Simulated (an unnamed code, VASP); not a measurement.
# InCo3N: VASP beside the unnamed code, part 2 of 3

One calculation is typed for both programs; each brings its own data sets. How far apart do they land? The cell is taken from a series of runs on this material, whose earlier steps may have relaxed, scaled, displaced or heated it; both programs get it as it stands.

VASP 6.6.1 and the unnamed code.

So far. Step 2 (unnamed code: single point, PBEsol, pair 1): The run ends at a pressure of -6.03 GPa.

In doubt: warnings of the run leave room for a lower electronic state (step 5), so energies may not be the lowest and differences between runs may mislead.

### 3. VASP: single point, PBEsol, pair 1

Level of this step: PBEsol, spin-polarised from a ferromagnetic start; plane waves and PAW (In_d, Co, N) (VASP).

The same cell, functional, mesh and smearing now go to VASP, with its own data sets.

Lines of VASP's logs that name or quote its potential files are left out.

Contents of INCAR:

```
SYSTEM = InCo3N
PREC = Accurate
ENCUT = 600
EDIFF = 1E-06
NELM = 200
ISMEAR = 0
SIGMA = 0.05
LREAL = .FALSE.
ALGO = Normal
GGA = PS
NBANDS = 33
ISPIN = 2
MAGMOM = -0.04 0.85 0.85 0.85 0.1
LASPH = .TRUE.
LMAXMIX = 4
LORBIT = 11
LWAVE = .FALSE.
LCHARG = .FALSE.
ISIF = 2
GGA_COMPAT = .FALSE.
KPAR = 2
```

Contents of POSCAR:

```
InCo3N
1.0
    3.8271013967      0.0000000000      0.0000000000
    0.0000000000      3.8271013967      0.0000000000
    0.0000000000      0.0000000000      3.8271013967
In Co N
1 3 1
Direct
    0.0000000000      0.0000000000      0.0000000000
    0.5000000000      0.5000000000      0.0000000000
    0.5000000000      0.0000000000      0.5000000000
    0.0000000000      0.5000000000      0.5000000000
    0.5000000000      0.5000000000      0.5000000000
```

Contents of KPOINTS:

```
Automatic mesh
0
Gamma
8 8 8
0 0 0
```

PAW data sets: In_d, Co and N (PBE family, release 64).

Launch:

```bash
$ mpirun -np 2 vasp_std
```

Numbers of over 12 decimals in the logs are rounded to 6 here.

The program printed:

```text
[banner, memory and clock lines left out]
running    2 mpi-ranks, on    1 nodes
 distrk:  each k-point on    1 cores,    2 groups
 distr:  one band on    1 cores,    1 groups

 POSCAR found type information on POSCAR InCoN
 POSCAR found :  3 types and       5 ions
|                                                                             |
|               ----> ADVICE to this user running VASP <----                  |
|                                                                             |
|     You enforced a specific xc type in the INCAR file but a different       |
|     [... a line on the potential file left out ...]
|     I HOPE YOU KNOW WHAT YOU ARE DOING!                                     |
|                                                                             |

 LDA part: xc-table for (Slater+PW92), standard interpolation
 POSCAR, INCAR and KPOINTS ok, starting setup
 FFT: planning ... GRIDC
 FFT: planning ... GRID_SOFT
 FFT: planning ... GRID
 WAVECAR not read
 entering main loop
       N       E                     dE             d eps       ncg     rms          rms(c)
DAV:   1     0.405014253527E+03    0.40501E+03   -0.21385E+04  4660   0.210E+03
DAV:   2     0.754766545888E+01   -0.39747E+03   -0.37223E+03  4669   0.432E+02
DAV:   3    -0.381414240271E+02   -0.45689E+02   -0.43133E+02  5118   0.167E+02
DAV:   4    -0.402153584438E+02   -0.20739E+01   -0.20510E+01  5298   0.358E+01
DAV:   5    -0.402922585904E+02   -0.76900E-01   -0.76874E-01  6367   0.636E+00    0.245E+01
DAV:   6    -0.398220655040E+02    0.47019E+00   -0.37221E+01  5737   0.851E+01    0.187E+01
DAV:   7    -0.355793195080E+02    0.42427E+01   -0.15300E+01  5338   0.599E+01    0.752E+00
DAV:   8    -0.355399203843E+02    0.39399E-01   -0.12252E+00  5607   0.884E+00    0.304E+00
DAV:   9    -0.355154272268E+02    0.24493E-01   -0.66993E-02  7255   0.241E+00    0.133E+00
DAV:  10    -0.355133344896E+02    0.20927E-02   -0.22059E-02  5706   0.114E+00    0.887E-01
DAV:  11    -0.355124035896E+02    0.93090E-03   -0.21627E-03  6626   0.548E-01    0.407E-01
DAV:  12    -0.355123161000E+02    0.87490E-04   -0.36403E-04  4940   0.185E-01    0.712E-02
DAV:  13    -0.355122832908E+02    0.32809E-04   -0.14256E-04  6332   0.131E-01    0.502E-02
DAV:  14    -0.355122835417E+02   -0.25087E-06   -0.12078E-05  5159   0.335E-02    0.226E-02
DAV:  15    -0.355122837921E+02   -0.25046E-06   -0.44177E-07  2595   0.690E-03
   1 F= -.35512284E+02 E0= -.35510581E+02  d E =-.340632E-02  mag=     2.6379
```

Parts of OUTCAR (step 3):

```text
ion  position               nearest neighbor table
   1  0.000  0.000  0.000-   2 2.71   3 2.71   4 2.71   3 2.71   4 2.71   2 2.71   4 2.71   4 2.71
                             2 2.71   3 2.71   3 2.71   2 2.71
   2  0.500  0.500  0.000-   5 1.91   5 1.91   4 2.71   1 2.71   3 2.71   4 2.71   3 2.71   1 2.71
                             3 2.71   3 2.71   1 2.71   4 2.71   4 2.71   1 2.71
   3  0.500  0.000  0.500-   5 1.91   5 1.91   4 2.71   1 2.71   1 2.71   2 2.71   2 2.71   4 2.71
                             2 2.71   2 2.71   1 2.71   4 2.71   1 2.71   4 2.71
   4  0.000  0.500  0.500-   5 1.91   5 1.91   3 2.71   1 2.71   1 2.71   2 2.71   1 2.71   3 2.71
                             1 2.71   2 2.71   3 2.71   2 2.71   2 2.71   3 2.71
   5  0.500  0.500  0.500-   2 1.91   3 1.91   4 1.91   2 1.91   3 1.91   4 1.91

  LATTYP: Found a simple cubic cell.
 ALAT       =     3.8271013967

 Subroutine GETGRP returns: Found 48 space group operations
 (whereof 48 operations were pure point group operations)

The static configuration has the point symmetry O_h .

 Found     35 irreducible k-points:

   k-points           NKPTS =     35   k-points in BZ     NKDIM =     35   number of bands    NBANDS=     33

   dimension x,y,z NGX =    32 NGY =   32 NGZ =   32
   dimension x,y,z NGXF=    64 NGYF=   64 NGZF=   64

   ENCUT  =  600.0 eV  44.10 Ry    6.64 a.u.   7.64  7.64  7.64*2*pi/ulx,y,z

   NELECT =      45.0000    total number of electrons

 k-points in reciprocal lattice and weights: Automatic mesh
   0.00000000  0.00000000  0.00000000       0.002
   0.12500000  0.00000000  0.00000000       0.012
   0.25000000  0.00000000  0.00000000       0.012
   0.37500000  0.00000000  0.00000000       0.012
   0.50000000  0.00000000  0.00000000       0.006
   0.12500000  0.12500000  0.00000000       0.023
   0.25000000  0.12500000  0.00000000       0.047
   0.37500000  0.12500000  0.00000000       0.047
   0.50000000  0.12500000  0.00000000       0.023
[...]
0.50000000  0.50000000  0.37500000       0.012
   0.50000000  0.50000000  0.50000000       0.002

 average (electrostatic) potential at core
       1 -90.0703       2 -77.4287       3 -77.4287       4 -77.4287       5 -59.6683

 E-fermi :  10.9197

 spin component 1
 k-point     1 :       0.0000    0.0000    0.0000
  band No.  band energies     occupation
    ...
     20       9.6455      1.00000
     21      10.0055      1.00000
     22      10.0055      1.00000
     23      10.0055      1.00000
     24      10.3462      1.00000
     25      12.1761      0.00000
     26      13.3891      0.00000
     27      13.3891      0.00000
     28      13.3891      0.00000
     29      16.5668      0.00000
    ...

 k-point     2 :       0.1250    0.0000    0.0000
  band No.  band energies     occupation
    ...
     20       9.6226      1.00000
     21      10.0056      1.00000
     22      10.0111      1.00000
     23      10.0111      1.00000
     24      10.2839      1.00000
     25      12.2211      0.00000
     26      12.9564      0.00000
     27      13.6374      0.00000
     28      13.6374      0.00000
     29      16.6128      0.00000
    ...

 k-point     3 :       0.2500    0.0000    0.0000
  band No.  band energies     occupation
    ...
     20       9.5667      1.00000
     21      10.0060      1.00000
     22      10.0321      1.00000
     23      10.0321      1.00000
     24      10.1062      1.00000
     25      12.3828      0.00000
     26      12.5488      0.00000
     27      14.2389      0.00000
     28      14.2389      0.00000
     29      16.7670      0.00000
    ...

 k-point     4 :       0.3750    0.0000    0.0000
  band No.  band energies     occupation
    ...
     20       9.5094      1.00000
     21       9.8675      1.00000
     22      10.0063      1.00000
     23      10.0664      1.00000
     24      10.0664      1.00000
     25      12.3957      0.00000
     26      12.6185      0.00000
     27      14.8885      0.00000
     28      14.8885      0.00000
     29      17.0752      0.00000
    ...

 k-point     5 :       0.5000    0.0000    0.0000
  band No.  band energies     occupation
    ...
     20       9.4852      1.00000
     21       9.7381      1.00000
     22      10.0065      1.00000
     23      10.0856      1.00000
     24      10.0856      1.00000
     25      12.3749      0.00000
     26      12.6995      0.00000
     27      15.1923      0.00000
     28      15.1923      0.00000
     29      17.5293      0.00000
    ...

 k-point     6 :       0.1250    0.1250    0.0000
  band No.  band energies     occupation
    ...
     20       9.6745      1.00000
     21       9.9314      1.00000
     22      10.0696      1.00000
     23      10.0920      1.00000
     24      10.2623      1.00000
     25      12.2072      0.00000
     26      13.0842      0.00000
     27      13.3052      0.00000
     28      13.8722      0.00000
     29      17.0173      0.00000
    ...

  Total       -2.1598270     -2.1598270     -2.1598270      0.0000000      0.0000000     -0.0000000
  in kB      -61.7333217    -61.7333217    -61.7333217      0.0000000      0.0000000     -0.0000000
  external PRESSURE =     -61.7333217 kB  Pullay stress =       0.0000000 kB

  energy-cutoff  :      600.00
  volume of cell :       56.05
      direct lattice vectors                 reciprocal lattice vectors
     3.827101397  0.000000000  0.000000000     0.261294357  0.000000000  0.000000000
     0.000000000  3.827101397  0.000000000     0.000000000  0.261294357  0.000000000
     0.000000000  0.000000000  3.827101397     0.000000000  0.000000000  0.261294357

 POSITION                                       TOTAL-FORCE (eV/Angst)
 -----------------------------------------------------------------------------------
      0.00000      0.00000      0.00000         0.000000      0.000000      0.000000
      1.91355      1.91355      0.00000         0.000000      0.000000      0.000000
      1.91355      0.00000      1.91355         0.000000      0.000000      0.000000
      0.00000      1.91355      1.91355         0.000000      0.000000      0.000000
      1.91355      1.91355      1.91355         0.000000      0.000000      0.000000
 -----------------------------------------------------------------------------------
    total drift:                                0.000000     -0.000000     -0.000000

  FREE ENERGIE OF THE ION-ELECTRON SYSTEM (eV)
  ---------------------------------------------------
  free  energy   TOTEN  =       -35.5122837921 eV

  energy  without entropy=      -35.5088774763  energy(sigma->0) =      -35.51058063

 total charge
# of ion       s       p       d       tot
------------------------------------------
    1        0.835   0.867   9.920  11.622
    2        0.388   0.524   7.475   8.388
    3        0.388   0.524   7.475   8.388
    4        0.388   0.524   7.475   8.388
    5        1.222   2.459   0.000   3.680
--------------------------------------------------
tot          3.221   4.898  32.346  40.465

 magnetization (x)
# of ion       s       p       d       tot
------------------------------------------
    1       -0.013  -0.028  -0.012  -0.053
    2        0.004  -0.001   0.878   0.881
    3        0.004  -0.001   0.878   0.881
    4        0.004  -0.001   0.878   0.881
    5        0.002   0.097   0.000   0.099
--------------------------------------------------
tot          0.002   0.065   2.622   2.689

[... 6 further parts left out ...]
```

The run ends at a pressure of -6.17 GPa.

### 4. Differences

Known differences besides the potentials themselves: VASP starts from the moments at which the unnamed code ended; the data sets hold 69 valence electrons in the unnamed code (on its PAW soft_1 files) and 45 in VASP; the cutoff is 420 eV in the unnamed code and 600 eV in VASP; the unnamed code makes its cores anew for this functional, VASP keeps those of its PBE data sets; site moments are counted in spheres of each program's own size. Total energies have different zeros and are not compared.

Both answers:

| quantity | unnamed code | VASP | difference |
| --- | --- | --- | --- |
| pressure (GPa) | -6.03 | -6.17 | +0.15 |
| total moment (μB) | 2.66 | 2.64 | +0.02 |
| moment on Co2 (μB) | 0.85 | 0.88 | -0.03 |
| moment on Co3 (μB) | 0.85 | 0.88 | -0.03 |
| moment on Co4 (μB) | 0.85 | 0.88 | -0.03 |
| moment on N5 (μB) | 0.10 | 0.10 | 0.00 |
| moment on In1 (μB) | -0.04 | -0.05 | +0.02 |

### 5. The unnamed code: single point, PBEsol, pair 2

A single point takes one fixed geometry, so differences don't come from the geometry; what else differs is listed under the comparison. This pair takes another cell of the material, with 10 atoms against 5 for the pair before.

The cell is taken from a series of runs on this material, whose earlier steps may have relaxed, scaled, displaced or heated it; both programs get it as it stands.

Contents of input.yaml:

```yaml
crystal:
  lattice:
    - [3.8271013967, 0.0, 0.0]
    - [0.0, 3.8271013967, 0.0]
    - [0.0, 0.0, 7.6542027934]
  atoms:
    - { symbol: In, position: [0.0, 0.0, 0.0] }
    - { symbol: In, position: [0.0, 0.0, 0.5] }
    - { symbol: Co, position: [0.5, 0.5, 0.0], spin: 3.0 }
    - { symbol: Co, position: [0.5, 0.5, 0.5], spin: -3.0 }
    - { symbol: Co, position: [0.5, 0.0, 0.25], spin: 3.0 }
    - { symbol: Co, position: [0.5, 0.0, 0.75], spin: -3.0 }
    - { symbol: Co, position: [0.0, 0.5, 0.25], spin: 3.0 }
    - { symbol: Co, position: [0.0, 0.5, 0.75], spin: -3.0 }
    - { symbol: "N", position: [0.5, 0.5, 0.25] }
    - { symbol: "N", position: [0.5, 0.5, 0.75] }
kpoints:
  mp_grid: { grid: [8, 8, 4] }
hamiltonian:
  xc: pbesol
  pseudopotentials: { kind: paw, paw: { folder: soft_1 }, xc_functional: pbe }
scf:
  occupations: { method: gaussian, width: 0.05 }
  max_iter: 100
output:
  forces: true
  stress: true
  eigenvalues: true
  populations: true
magnetization:
  spin_polarized: true
```

Launch:

```bash
$ dft run input.yaml --threads 4 --pin off --max-ram 10240MiB --backend cpu --events-out ev --progress --plain --runs-dir out
```

The program printed:

```text
[...]
Crystal: 10 atoms, lattice volume = 112.109 Å³
Basis set: ecut = 420 eV, 2153 PW (Γ), exchange–correlation on 54×54×108 points (8 copies of the dense FFT grid, shifted against one another)
Bands: 94, of which v1, the nominal top of the filled ones, is band 69 counted from 1 (68 counted from 0)
Symmetry: 8 space group operations
[...]
site symbol       q [e]    m [muB]
     0     In     13.6766    -0.0079
     1     In     13.6766     0.0079
     2     Co     16.3649     0.6141
     3     Co     16.3649    -0.6141
     4     Co     16.3650     0.6776
     5     Co     16.3650    -0.6776
     6     Co     16.3650     0.6776
     7     Co     16.3650    -0.6776
     8      N      5.8287     0.0468
     9      N      5.8287    -0.0468
  spilling = 0.005793 (of n_electrons = 138.000000)
[key lines of the parts left out:]
SCF converged after 17 iterations
Magnetization: 0.0000 μB (69.0000 up, 69.0000 down)
Free energy (F): -42366.917985 eV
Fermi energy:    17.497704 eV
P = ⅓ Tr σ = -7.1366 GPa (-71.366 kbar)
```

Run time: 3 min. Hardware: 4 threads of Arm Neoverse V1, shared host; peak memory 2.9 GiB.

The run ends at a pressure of -7.14 GPa, with forces up to 0.12 eV/Å.

### 6. VASP: single point, PBEsol, pair 2

The same cell, functional, mesh and smearing now go to VASP, with its own data sets.

Changes to INCAR since step 3:

```diff
@@ -10,5 +10,5 @@
 GGA = PS
-NBANDS = 33
+NBANDS = 60
 ISPIN = 2
-MAGMOM = -0.04 0.85 0.85 0.85 0.1
+MAGMOM = -0.01 0.01 0.58 -0.58 0.65 -0.65 0.65 -0.65 0.03 -0.03
 LASPH = .TRUE.
```

Contents of POSCAR:

```
InCo3N
1.0
    3.8271013967      0.0000000000      0.0000000000
    0.0000000000      3.8271013967      0.0000000000
    0.0000000000      0.0000000000      7.6542027934
In Co N
2 6 2
Direct
    0.0000000000      0.0000000000      0.0000000000
    0.0000000000      0.0000000000      0.5000000000
    0.5000000000      0.5000000000      0.0000000000
    0.5000000000      0.5000000000      0.5000000000
    0.5000000000      0.0000000000      0.2500000000
    0.5000000000      0.0000000000      0.7500000000
    0.0000000000      0.5000000000      0.2500000000
    0.0000000000      0.5000000000      0.7500000000
    0.5000000000      0.5000000000      0.2500000000
    0.5000000000      0.5000000000      0.7500000000
```

Contents of KPOINTS:

```
Automatic mesh
0
Gamma
8 8 4
0 0 0
```

Launch:

```bash
$ mpirun -np 2 vasp_std
```

The program printed:

```text
[banner, memory and clock lines left out]
running    2 mpi-ranks, on    1 nodes
[...]
[... a notice as in an earlier step ...]

 LDA part: xc-table for (Slater+PW92), standard interpolation
 POSCAR, INCAR and KPOINTS ok, starting setup
[...]
entering main loop
       N       E                     dE             d eps       ncg     rms          rms(c)
DAV:   1     0.970018855793E+03    0.97002E+03   -0.42123E+04 10832   0.237E+03
DAV:   2     0.911663616636E+02   -0.87885E+03   -0.83360E+03 10800   0.530E+02
DAV:   3    -0.657545247263E+02   -0.15692E+03   -0.14601E+03 11344   0.237E+02
DAV:   4    -0.801075866235E+02   -0.14353E+02   -0.13853E+02 14380   0.696E+01
[...]
DAV:  24    -0.708099583921E+02   -0.53977E-05   -0.95828E-05 11160   0.997E-02    0.924E-03
DAV:  25    -0.708099594155E+02   -0.10234E-05   -0.32617E-05 16160   0.468E-02    0.435E-03
DAV:  26    -0.708099601777E+02   -0.76222E-06   -0.72472E-06  9680   0.274E-02
   1 F= -.70809960E+02 E0= -.70802518E+02  d E =-.148848E-01  mag=     0.0000
```

OUTCAR, selected parts (step 6):

```text
  Total       -5.1388128     -5.1388128     -4.9555914      0.0000000      0.0000000      0.0000000
  in kB      -73.4401374    -73.4401374    -70.8216712      0.0000000      0.0000000      0.0000000
  external PRESSURE =     -72.5673154 kB  Pullay stress =       0.0000000 kB

 POSITION                                       TOTAL-FORCE (eV/Angst)
 -----------------------------------------------------------------------------------
      0.00000      0.00000      0.00000        -0.000000      0.000000      0.003666
      0.00000      0.00000      3.82710        -0.000000      0.000000      0.003666
      1.91355      1.91355      0.00000         0.000000      0.000000      0.006019
      1.91355      1.91355      3.82710        -0.000000      0.000000      0.006019
      1.91355      0.00000      1.91355        -0.000000      0.000000     -0.062219
      1.91355      0.00000      5.74065        -0.000000      0.000000     -0.062219
      0.00000      1.91355      1.91355        -0.000000     -0.000000     -0.062219
      0.00000      1.91355      5.74065        -0.000000     -0.000000     -0.062219
      1.91355      1.91355      1.91355        -0.000000     -0.000000      0.114753
      1.91355      1.91355      5.74065        -0.000000     -0.000000      0.114753
 -----------------------------------------------------------------------------------
    total drift:                                0.000000     -0.000000      0.000002

  FREE ENERGIE OF THE ION-ELECTRON SYSTEM (eV)
  ---------------------------------------------------
  free  energy   TOTEN  =       -70.8099601777 eV

  energy  without entropy=      -70.7950754155  energy(sigma->0) =      -70.80251780

 magnetization (x)
# of ion       s       p       d       tot
------------------------------------------
    1       -0.001  -0.005  -0.002  -0.008
    2        0.001   0.005   0.002   0.008
    3        0.005   0.005   0.569   0.579
    4       -0.005  -0.005  -0.569  -0.579
    5        0.003  -0.001   0.673   0.675
    6       -0.003   0.001  -0.673  -0.675
    7        0.003  -0.001   0.673   0.675
    8       -0.003   0.001  -0.673  -0.675
    9        0.000   0.031   0.000   0.031
   10       -0.000  -0.031   0.000  -0.031
--------------------------------------------------
tot          0.000   0.000   0.000   0.000

[... 3 further parts left out ...]
[key lines of the parts left out:]
E-fermi :  10.9191
```

The run ends at a pressure of -7.26 GPa, with forces up to 0.11 eV/Å.

### 7. Side by side

What differs besides the data sets and the points named for the pairs above, as far as they apply: the data sets hold 138 valence electrons in the unnamed code (on its PAW soft_1 files) and 90 in VASP. Total energies have different zeros and are not compared.

The two programs side by side:

| quantity | unnamed code | VASP | difference |
| --- | --- | --- | --- |
| pressure (GPa) | -7.14 | -7.26 | +0.12 |
| moment on Co8 (μB) | -0.65 | -0.68 | +0.03 |
| moment on Co7 (μB) | 0.65 | 0.68 | -0.03 |
| moment on Co6 (μB) | -0.65 | -0.68 | +0.03 |
| moment on Co5 (μB) | 0.65 | 0.68 | -0.03 |
| moment on Co3 (μB) | 0.58 | 0.58 | 0.00 |
| moment on Co4 (μB) | -0.58 | -0.58 | 0.00 |

Forces (eV/Å; atoms numbered as in POSCAR):

| atom | unnamed code x, y, z | VASP x, y, z |
| --- | --- | --- |
| In1 | 0.000, 0.000, 0.004 | 0.000, 0.000, 0.004 |
| In2 | 0.000, 0.000, 0.004 | 0.000, 0.000, 0.004 |
| Co3 | 0.000, 0.000, 0.004 | 0.000, 0.000, 0.006 |
| Co4 | 0.000, 0.000, 0.004 | 0.000, 0.000, 0.006 |
| Co5 | 0.000, 0.000, -0.066 | 0.000, 0.000, -0.062 |
| Co6 | 0.000, 0.000, -0.066 | 0.000, 0.000, -0.062 |
| Co7 | 0.000, 0.000, -0.066 | 0.000, 0.000, -0.062 |
| Co8 | 0.000, 0.000, -0.066 | 0.000, 0.000, -0.062 |
| N9 | 0.000, 0.000, 0.125 | 0.000, 0.000, 0.115 |
| N10 | 0.000, 0.000, 0.125 | 0.000, 0.000, 0.115 |

The forces differ by 3.0 meV/Å r.m.s., which is 8.1 % of the r.m.s. force of 0.037 eV/Å (both taken over all components).

(Continued in part 3 of 3.)

[Lines on the potential files, build, host, timing and source positions are cut from VASP's logs without a mark.]

[Logs are printed without paths, hosts, clocks, repeated set-up lines and the standing remarks that a program may print on its own settings, such as how far it seeks lower states.]

[Hosts, paths, dates, database ids (printed as entryN), source tags and the programs' standing remarks are cut or masked in the printed files.]

[VASP runs that did not converge can be left out without a line of their own.]
